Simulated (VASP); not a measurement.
Ti4Ga3Ni2: equation of state with PBE

Ti4Ga3Ni2:

```
Ga Ni Ti
1.0
     7.32528    0.00000    0.00000
    -3.66264    6.34388    0.00000
     0.00000    0.00000    2.82085
Ga Ni Ti
3 2 4
Direct
  0.68631 0.00000 0.50000
  0.00000 0.68631 0.50000
  0.31369 0.31369 0.50000
  0.66667 0.33333 0.50000
  0.33333 0.66667 0.50000
  0.00000 0.00000 0.00000
  0.63312 0.63312 0.00000
  0.00000 0.36688 0.00000
  0.36688 0.00000 0.00000
```

The cell comes from a database or a generator and needn't be the stable form of this composition.

| Quantity | Value |
| --- | --- |
| Program | VASP 6.6.1 |
| Task | equation of state |
| Functional | PBE |
| Potentials or basis | VASP PAW PBE potentials, release 64 (Ga_d, Ni, Ti_sv) |
| Cutoff | 520 eV |
| k mesh | 4 × 4 × 9 |
| Occupations | fermi-dirac, width 0.05 eV |
| Spin | collinear spin, ferromagnetic start |
| Starting moments | [0.0, 0.0, 0.0, 1.0, 1.0, 1.0, 1.0, 1.0, 1.0] μB |

- Equilibrium volume: 14.62 Å³/atom
- Bulk modulus at fixed shape and positions: 133 GPa
- Pressure derivative of the bulk modulus: 4.3 (rough: it moves with the points fitted)

Energy against volume, from the lowest point:
```
volume (Å³/atom)  energy (meV/atom)
          13.691              27.42
          13.983              12.42
          14.274               3.48
          14.565               0.00
          14.857               1.43
```

All runs of the series together: 53 min on 1 thread of AMD EPYC 7R13 Processor (Zen 3) (shared host).

Caveat: the cell was scaled at fixed shape and fractional positions, which overstates the stiffness of a crystal with free parameters, most of all of layers and chains.
